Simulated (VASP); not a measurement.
# Y2H2C (P-3m1) in VASP: a series of runs, part 3 of 3

VASP 6.6.1. Earlier steps stand in the parts before.

**5. Single point, r2SCAN**

This run uses another cell than the first one, of 13.41 Å³/atom.

Input file POSCAR:

```
Y2H2C
1.0
    3.6161143715     -0.0000000029      0.0000000000
   -1.8080571832      3.1316469101      0.0000000000
    0.0000000000      0.0000000000      5.9226471900
Y H C
2 2 1
Direct
    0.3333333333      0.6666666667      0.2265647903
    0.6666666667      0.3333333333      0.7734352097
    0.3333333333      0.6666666667      0.6101283404
    0.6666666667      0.3333333333      0.3898716596
    0.0000000000      0.0000000000      0.0000000000
```

Input file INCAR.step1:

```
SYSTEM = Y2H2C
PREC = Accurate
ENCUT = 520
ISMEAR = -1
SIGMA = 0.1
LREAL = .False.
LASPH = .True.
NELM = 60
NBANDS = 22
GGA = PE
ALGO = Normal
EDIFF = 1E-4
LWAVE = .True.
LCHARG = .False.
```

Input file INCAR.step2:

```
SYSTEM = Y2H2C
PREC = Accurate
ENCUT = 520
EDIFF = 1E-6
ISMEAR = -1
SIGMA = 0.1
LREAL = .False.
LASPH = .True.
NELM = 60
ALGO = Normal
ISIF = 2
LWAVE = .False.
LCHARG = .False.
METAGGA = R2SCAN
LMIXTAU = .True.
NBANDS = 22
ISTART = 1
```

Input file KPOINTS:

```
regular mesh
0
Gamma
  11 11 6
  0 0 0
```

Potentials or basis: VASP PAW PBE potentials, release 64 (Y_sv, H, C).

Started as:

```bash
$ cat potpaw_PBE.64/Y_sv/POTCAR potpaw_PBE.64/H/POTCAR potpaw_PBE.64/C/POTCAR > POTCAR
$ cp INCAR.step1 INCAR
$ mpirun -np 1 vasp_std > vasp.out
$ cp INCAR.step2 INCAR
$ mpirun -np 1 vasp_std > vasp.out
```

OUTCAR:

```text
SYSTEM = Y2H2C
   PREC = Accurate
   ENCUT = 520
   EDIFF = 1E-6
   ISMEAR = -1
   LREAL = .False.
   LASPH = .True.
   NELM = 60
   ISIF = 2
   METAGGA = R2SCAN
   ISTART = 1

 ion  position               nearest neighbor table
   1  0.333  0.667  0.227-   3 2.27   4 2.30   4 2.30   4 2.30   5 2.48   5 2.48   5 2.48   2 3.40
                             2 3.40   2 3.40   2 3.85   2 3.85   2 3.85
   2  0.667  0.333  0.773-   4 2.27   3 2.30   3 2.30   3 2.30   5 2.48   5 2.48   5 2.48   1 3.40
                             1 3.40   1 3.40   1 3.85   1 3.85   1 3.85
   3  0.333  0.667  0.610-   1 2.27   2 2.30   2 2.30   2 2.30
   4  0.667  0.333  0.390-   2 2.27   1 2.30   1 2.30   1 2.30
   5  0.000  0.000  0.000-   1 2.48   2 2.48   1 2.48   2 2.48   2 2.48   1 2.48

[... 805 lines left out ...]
  Total        1.8735875      1.8735875      1.6465672      0.0000000      0.0000000     -0.0000000
  in kB       44.7562556     44.7562556     39.3331957      0.0000000      0.0000000     -0.0000000
  external PRESSURE =      42.9485690 kB  Pullay stress =       0.0000000 kB

 VOLUME and BASIS-vectors are now :
 -----------------------------------------------------------------------------
  energy-cutoff  :      520.00
  volume of cell :       67.07
      direct lattice vectors                 reciprocal lattice vectors
     3.616114372 -0.000000003  0.000000000     0.276539926  0.159660400  0.000000000
    -1.808057183  3.131646910  0.000000000     0.000000000  0.319320801  0.000000000
     0.000000000  0.000000000  5.922647190     0.000000000  0.000000000  0.168843419

 POSITION                                       TOTAL-FORCE (eV/Angst)
 -----------------------------------------------------------------------------------
      0.00000      2.08776      1.34186        -0.000000     -0.000000      0.004598
      1.80806      1.04388      4.58078         0.000000      0.000000     -0.004598
      0.00000      2.08776      3.61357        -0.000000      0.000000     -0.000645
      1.80806      1.04388      2.30907         0.000000     -0.000000      0.000645
      0.00000      0.00000      0.00000        -0.000000      0.000000     -0.000000
 -----------------------------------------------------------------------------------
    total drift:                                0.000000     -0.000000      0.000000

  FREE ENERGIE OF THE ION-ELECTRON SYSTEM (eV)
  ---------------------------------------------------
  free  energy   TOTEN  =       -60.8592448338 eV

  energy  without entropy=      -60.8470160398  energy(sigma->0) =      -60.85313044
```

OUTCAR.step1:

```text
SYSTEM = Y2H2C
   PREC = Accurate
   ENCUT = 520
   ISMEAR = -1
   LREAL = .False.
   LASPH = .True.
[... 835 lines left out ...]
      0.00000      2.08776      3.61357        -0.000000     -0.000000      0.017963
      1.80806      1.04388      2.30907        -0.000000      0.000000     -0.017963
      0.00000      0.00000      0.00000        -0.000000      0.000000      0.000000
 -----------------------------------------------------------------------------------
    total drift:                                0.000000     -0.000000      0.000000

  FREE ENERGIE OF THE ION-ELECTRON SYSTEM (eV)
  ---------------------------------------------------
  free  energy   TOTEN  =       -31.5911563438 eV

  energy  without entropy=      -31.5700608963  energy(sigma->0) =      -31.58060862
```

Run time: 15 min. Hardware: 1 thread of Oxide Virtual Turin-like, shared host; peak memory 0.27 GiB.

What came out:

* Free energy: -60.8592 eV
* Pressure: 4.3 GPa
* Largest force: 0.005 eV/Å
* Band gap on the k mesh: zero (bands 14 and 15 overlap by 0.59 eV)

Forces on the atoms (eV/Å):
```
Y    0.000  0.000  0.005
Y    0.000  0.000 -0.005
H    0.000  0.000 -0.001
H    0.000  0.000  0.001
C    0.000  0.000  0.000
```

Stress tensor (GPa, compression positive):
```
4.48 0.00 0.00
0.00 4.48 0.00
0.00 0.00 3.93
```

Levels at points of the mesh, in eV from the Fermi level:
```
           k point  band 10  band 11  band 12  band 13  band 14  band 15  band 16  band 17  band 18  band 19
(0.00, 0.00, 0.00)    -5.37    -4.44    -0.75    -0.75     0.62     2.83     3.25     3.25     3.88     3.88
(0.00, 0.00, 0.50)    -6.38    -2.82    -1.48    -0.84    -0.84     2.82     2.82     4.71     4.77     5.06
```

Caveat: the cell stands under pressure; the PAW data sets were made with another functional, which shifts forces and pressure a little.

**6. The runs side by side**

| cell | k mesh | cutoff (eV) | gap on the mesh (eV) | pressure (GPa) |
| --- | --- | --- | --- | --- |
| a = 3.666, b = 3.666, c = 6.004 Å, angles 90.0, 90.0, 120.0°, 5 atoms, atomic positions A | 11 × 11 × 6 | 660 | none | -0.1 |
| a = 3.666, b = 3.666, c = 6.004 Å, angles 90.0, 90.0, 120.0°, 5 atoms, atomic positions A | 10 × 10 × 5 | 520 | none | -0.1 |
| a = 3.591, b = 3.591, c = 5.881 Å, angles 90.0, 90.0, 120.0°, 5 atoms, atomic positions B | 11 × 11 × 6 | 520 | none | 6.9 |
| a = 3.616, b = 3.616, c = 5.923 Å, angles 90.0, 90.0, 120.0°, 5 atoms, atomic positions C | 11 × 11 × 6 | 520 | none | 4.3 |

Alike in all rows: task single point; level r2SCAN; potentials or basis VASP PAW PBE potentials, release 64 (Y_sv, H, C); no spin polarisation; smearing fermi-dirac 0.1 eV.

Caveats: the PAW data sets were made with another functional, which shifts forces and pressure a little; the cell stands under pressure (at least some runs).

Total energies depend on the potentials used, so only differences within one code and one set of settings carry meaning.
